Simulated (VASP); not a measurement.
# AlInSb2 (P-4m2) in VASP: further runs, part 2 of 2

VASP 6.6.1.

### 5 Single point, r2SCAN (strain +0.030 along x and y, -0.015 along z)

POSCAR

```
AlInSb2
1.0
    4.6413505062      0.0000000000      0.0000000000
    0.0000000000      4.6413505062      0.0000000000
    0.0000000000      0.0000000000      6.2535906452
Al In Sb
1 1 2
Direct
    0.0000000000      0.0000000000      0.0000000000
    0.5000000000      0.5000000000      0.5000000000
    0.0000000000      0.5000000000      0.2333653700
    0.5000000000      0.0000000000      0.7666346300
```

INCAR.step1

```
SYSTEM = AlInSb2
  ALGO = Normal
  EDIFF = 1E-4
  ENCUT = 520
  GGA = PE
  ISMEAR = 0
  LASPH = .TRUE.
  LCHARG = .FALSE.
  LREAL = .FALSE.
  LWAVE = .TRUE.
  NBANDS = 21
  NELM = 60
  PREC = Accurate
  SIGMA = 0.05
```

INCAR.step2

```
SYSTEM = AlInSb2
  ALGO = Normal
  EDIFF = 1E-7
  ENCUT = 520
  ISIF = 2
  ISMEAR = 0
  ISTART = 1
  LASPH = .TRUE.
  LCHARG = .FALSE.
  LMIXTAU = .TRUE.
  LREAL = .FALSE.
  LWAVE = .FALSE.
  METAGGA = R2SCAN
  NBANDS = 21
  NELM = 60
  PREC = Accurate
  SIGMA = 0.05
```

KPOINTS

```
k-points
0
G
  6 6 4
  0 0 0
```

The run is started by

```console
cat potpaw_PBE.64/Al/POTCAR potpaw_PBE.64/In_d/POTCAR potpaw_PBE.64/Sb/POTCAR > POTCAR
cp INCAR.step1 INCAR
mpirun -np 1 vasp_std > vasp.out
cp INCAR.step2 INCAR
mpirun -np 1 vasp_std > vasp.out
```

Wall time 2.5 min (1 thread of Intel Xeon 6975P-C (Granite Rapids), shared host); peak memory 0.3 GiB.

Results (log left out):

```
Free energy            : -81.6091 eV
Pressure               : -2.0 GPa
Largest force          : 0.020 eV/Å
Band gap on the k mesh : 0.63 eV, direct
```

Forces in eV/Å, atoms in the order of the input:
```
Al   0.000  0.000  0.000
In   0.000  0.000  0.000
Sb   0.000  0.000 -0.020
Sb   0.000  0.000  0.020
```

Stress tensor (GPa, compression positive):
```
-2.60  0.00  0.00
 0.00 -2.60  0.00
 0.00  0.00 -0.94
```

Levels at points of the mesh, in eV from the valence-band top:
| k point | band 10 | band 11 | band 12 | band 13 | band 14 | band 15 | band 16 | band 17 |
| --- | --- | --- | --- | --- | --- | --- | --- | --- |
| (0.00, 0.00, 0.00) | -2.36 | -0.05 | -0.05 | 0.00 | 0.63 | 1.39 | 1.60 | 3.25 |
| (0.50, 0.00, 0.00) | -2.61 | -2.39 | -1.42 | -0.92 | 2.02 | 2.58 | 4.66 | 4.76 |
| (0.50, 0.50, 0.00) | -2.15 | -2.04 | -2.04 | -1.89 | 1.31 | 1.72 | 1.72 | 2.24 |
| (0.00, 0.00, 0.50) | -1.75 | -1.75 | -1.21 | -1.21 | 1.52 | 1.74 | 2.99 | 3.23 |
| (0.50, 0.00, 0.50) | -1.38 | -0.82 | -0.81 | -0.71 | 0.92 | 1.15 | 3.85 | 3.97 |
| (0.50, 0.50, 0.50) | -2.88 | -2.71 | -2.57 | -2.57 | 4.17 | 4.54 | 4.54 | 4.59 |

Caveat: the cell differs from its parent crystal (strain +0.030 along x and y, -0.015 along z); the PAW data sets were made with another functional, which shifts forces and pressure a little; spin-orbit coupling is left out, which moves the levels of the heavy elements. A k mesh can miss the band edges.

### 6 Single point, r2SCAN (strain +0.015 along x and y, +0.015 along z)

POSCAR

```
AlInSb2
1.0
    4.5737580231      0.0000000000      0.0000000000
    0.0000000000      4.5737580231      0.0000000000
    0.0000000000      0.0000000000      6.4440553348
Al In Sb
1 1 2
Direct
    0.0000000000      0.0000000000      0.0000000000
    0.5000000000      0.5000000000      0.5000000000
    0.0000000000      0.5000000000      0.2333653700
    0.5000000000      0.0000000000      0.7666346300
```

INCAR.step1

```
SYSTEM = AlInSb2
PREC = Accurate
ENCUT = 520
ISMEAR = 0
SIGMA = 0.05
LREAL = .False.
LASPH = .True.
NELM = 100
NBANDS = 21
GGA = PE
ALGO = Normal
EDIFF = 1E-4
LWAVE = .True.
LCHARG = .False.
```

INCAR.step2

```
SYSTEM = AlInSb2
PREC = Accurate
ENCUT = 520
EDIFF = 1E-6
ISMEAR = 0
SIGMA = 0.05
LREAL = .False.
LASPH = .True.
NELM = 100
ALGO = Normal
ISIF = 2
LWAVE = .False.
LCHARG = .False.
METAGGA = R2SCAN
LMIXTAU = .True.
NBANDS = 21
ISTART = 1
```

KPOINTS

```
regular mesh
0
Gamma
  6 6 4
  0 0 0
```

Potentials or basis: VASP PAW PBE potentials, release 64 (Al, In_d, Sb).

The run is started by

```console
cat potpaw_PBE.64/Al/POTCAR potpaw_PBE.64/In_d/POTCAR potpaw_PBE.64/Sb/POTCAR > POTCAR
cp INCAR.step1 INCAR
mpirun -np 1 vasp_std > vasp.out
cp INCAR.step2 INCAR
mpirun -np 1 vasp_std > vasp.out
```

OUTCAR:

```text
SYSTEM = AlInSb2
   PREC = Accurate
   ENCUT = 520
   EDIFF = 1E-6
   ISMEAR = 0
   LREAL = .False.
   LASPH = .True.
   NELM = 100
   ISIF = 2
   METAGGA = R2SCAN
   ISTART = 1

 ion  position               nearest neighbor table
   1  0.000  0.000  0.000-   3 2.74   4 2.74   3 2.74   4 2.74
   2  0.500  0.500  0.500-   3 2.86   4 2.86   4 2.86   3 2.86
   3  0.000  0.500  0.233-   1 2.74   1 2.74   2 2.86   2 2.86
   4  0.500  0.000  0.767-   1 2.74   1 2.74   2 2.86   2 2.86

  LATTYP: Found a simple tetragonal cell.
 ALAT       =     4.5737580231
 C/A-ratio  =     1.4089191650

  Lattice vectors:

 A1 = (   4.5737580231,   0.0000000000,   0.0000000000)
 A2 = (   0.0000000000,   4.5737580231,   0.0000000000)
 A3 = (   0.0000000000,   0.0000000000,   6.4440553348)

Analysis of symmetry for initial positions (statically):
=====================================================================
 Subroutine PRICEL returns:
 Original cell was already a primitive cell.

 Routine SETGRP: Setting up the symmetry group for a
 simple tetragonal supercell.

 Subroutine GETGRP returns: Found  8 space group operations
 (whereof  8 operations were pure point group operations)
 out of a pool of 16 trial point group operations.

The static configuration has the point symmetry D_2d.

Analysis of symmetry for dynamics (positions and initial velocities):
=====================================================================
 Subroutine PRICEL returns:
 Original cell was already a primitive cell.

 Routine SETGRP: Setting up the symmetry group for a
 simple tetragonal supercell.

 Subroutine GETGRP returns: Found  8 space group operations
 (whereof  8 operations were pure point group operations)
 out of a pool of 16 trial point group operations.

The dynamic configuration has the point symmetry D_2d.

 Subroutine INISYM returns: Found  8 space group operations
 (whereof  8 operations are pure point group operations),
 and found     1 'primitive' translations

[... 113 lines left out ...]
   ISMEAR =     0;   SIGMA  =   0.05  broadening in eV -4-tet -1-fermi 0-gaus
   EFERMI_NEDOS =   21; number of points for ismear=-14 and -15
   IALGO  =     38    algorithm
   IMIX   =      4    mixing-type and parameters
     AMIX     =   0.40;   BMIX     =  1.00
     AMIX_MAG =   1.60;   BMIX_MAG =  1.00
  volume/ion in A,a.u.               =      33.70       227.43
  Fermi-wavevector in a.u.,A,eV,Ry     =   0.945868  1.787432 12.172685  0.894667
  Thomas-Fermi vector in A             =   2.073811
   LORBIT       =      0    0 simple, 1 ext, 2 COOP (PROOUT), +10 PAW based schemes
   METAGGA = R2SCAN    functional components
   LHFCALC =     F    Hartree Fock is set to
   AEXX    =    0.0000 exact exchange contribution
   IVDW    =     0    specifies the selected vdW correction
   LEPSILON=     F    determine dielectric tensor
   LRPA    =     F    only Hartree local field effects (RPA)
 non-spin polarized calculation
 Gauss-broadening in eV      SIGMA  =   0.05
  energy-cutoff  :      520.00
  volume of cell :      134.80
 maximum number of plane-waves:      3650
 NGX is ok and might be reduce to    36
   NGX = 17   NGY = 17   NGZ = 23

 number of electron      26.0000002 magnetization

 Free energy of the ion-electron system (eV)
  ---------------------------------------------------
  ext. energy  EPLUGINS =         0.00000000
  ---------------------------------------------------
  free energy    TOTEN  =       -81.63090735 eV

  energy without entropy =      -81.63090735  energy(sigma->0) =      -81.63090735

 E-fermi :   4.4210     XC(G=0):  -8.8829

 val. band max:        4.1411288840   @ k =   0.0000   0.0000   0.0000
 cond. band min:       4.7633691354   @ k =   0.0000   0.0000   0.0000
 fundamental gap:      0.6222402513
 Fermi energy:         4.4210187063

 k-point     1 :       0.0000    0.0000    0.0000
  band No.  band energies     occupation
      1     -10.7554      2.00000
      2     -10.6977      2.00000
      3     -10.6977      2.00000
      4     -10.6377      2.00000
      5     -10.6341      2.00000
      6      -6.6022      2.00000
[... 565 lines left out ...]
     20      10.6712      0.00000
     21      11.0187      0.00000

 [... further k-points ...]
[... 5 lines left out ...]
  --------------------------------------------------------------------------------------
  -------------------------------------------------------------------------------------
  Total       -1.7509449     -1.7509449     -1.6322483      0.0000000      0.0000000      0.0000000
  in kB      -20.8102561    -20.8102561    -19.3995281      0.0000000      0.0000000      0.0000000
  external PRESSURE =     -20.3400134 kB  Pullay stress =       0.0000000 kB

 VOLUME and BASIS-vectors are now :
 -----------------------------------------------------------------------------
  energy-cutoff  :      520.00
  volume of cell :      134.80
      direct lattice vectors                 reciprocal lattice vectors
     4.573758023  0.000000000  0.000000000     0.218638589  0.000000000  0.000000000
     0.000000000  4.573758023  0.000000000     0.000000000  0.218638589  0.000000000
     0.000000000  0.000000000  6.444055335     0.000000000  0.000000000  0.155181784

 POSITION                                       TOTAL-FORCE (eV/Angst)
 -----------------------------------------------------------------------------------
      0.00000      0.00000      0.00000         0.000000      0.000000      0.000000
      2.28688      2.28688      3.22203         0.000000      0.000000      0.000000
      0.00000      2.28688      1.50382         0.000000      0.000000      0.009832
      2.28688      0.00000      4.94024         0.000000     -0.000000     -0.009832
 -----------------------------------------------------------------------------------
    total drift:                                0.000000      0.000000      0.000000

  FREE ENERGIE OF THE ION-ELECTRON SYSTEM (eV)
  ---------------------------------------------------
  free  energy   TOTEN  =       -81.6309073541 eV

  energy  without entropy=      -81.6309073541  energy(sigma->0) =      -81.63090735
```

OUTCAR.step1:

```text
SYSTEM = AlInSb2
   PREC = Accurate
   ENCUT = 520
   ISMEAR = 0
   LREAL = .False.
   LASPH = .True.
   NELM = 100
[... 805 lines left out ...]
      2.28688      2.28688      3.22203         0.000000     -0.000000      0.000000
      0.00000      2.28688      1.50382        -0.000000     -0.000000     -0.035818
      2.28688      0.00000      4.94024        -0.000000      0.000000      0.035818
 -----------------------------------------------------------------------------------
    total drift:                                0.000000      0.000000      0.000000

  FREE ENERGIE OF THE ION-ELECTRON SYSTEM (eV)
  ---------------------------------------------------
  free  energy   TOTEN  =       -15.1088367823 eV

  energy  without entropy=      -15.1088040758  energy(sigma->0) =      -15.10882043
```

Run time: 2.1 min. Hardware: 1 thread of Intel Xeon 6975P-C (Granite Rapids), shared host; peak memory 0.31 GiB.

Results:

```
Free energy            : -81.6309 eV
Pressure               : -2.0 GPa
Largest force          : 0.010 eV/Å
Band gap on the k mesh : 0.62 eV, direct
```

Forces in eV/Å, atoms in the order of the input:
```
Al   0.000  0.000  0.000
In   0.000  0.000  0.000
Sb   0.000  0.000  0.010
Sb   0.000  0.000 -0.010
```

Caveat: the cell differs from its parent crystal (strain +0.015 along x and y, +0.015 along z); the PAW data sets were made with another functional, which shifts forces and pressure a little; spin-orbit coupling is left out, which moves the levels of the heavy elements. A k mesh can miss the band edges.

### 7 The runs side by side

```tsv
cell	gap on the mesh (eV)	pressure (GPa)	largest force (eV/Å)
a = 4.506, b = 4.506, c = 6.539 Å, 4 atoms	0.67	-1.4	0.02
a = 4.641, b = 4.641, c = 6.158 Å, 4 atoms	0.70	-1.4	0.04
a = 4.574, b = 4.574, c = 6.349 Å, 4 atoms	0.75	-1.4	0.01
a = 4.641, b = 4.641, c = 6.254 Å, 4 atoms	0.63	-2.0	0.02
a = 4.574, b = 4.574, c = 6.444 Å, 4 atoms	0.62	-2.0	0.01
```

Alike in all rows: task single point; level r2SCAN; potentials or basis VASP PAW PBE potentials, release 64 (Al, In_d, Sb); no spin polarisation; k mesh 6 × 6 × 4; cutoff (eV) 520; smearing gaussian 0.05 eV.

Caveats: the PAW data sets were made with another functional, which shifts forces and pressure a little; spin-orbit coupling is left out, which moves the levels of the heavy elements.

Absolute energies hang on the potentials; compare differences alone.
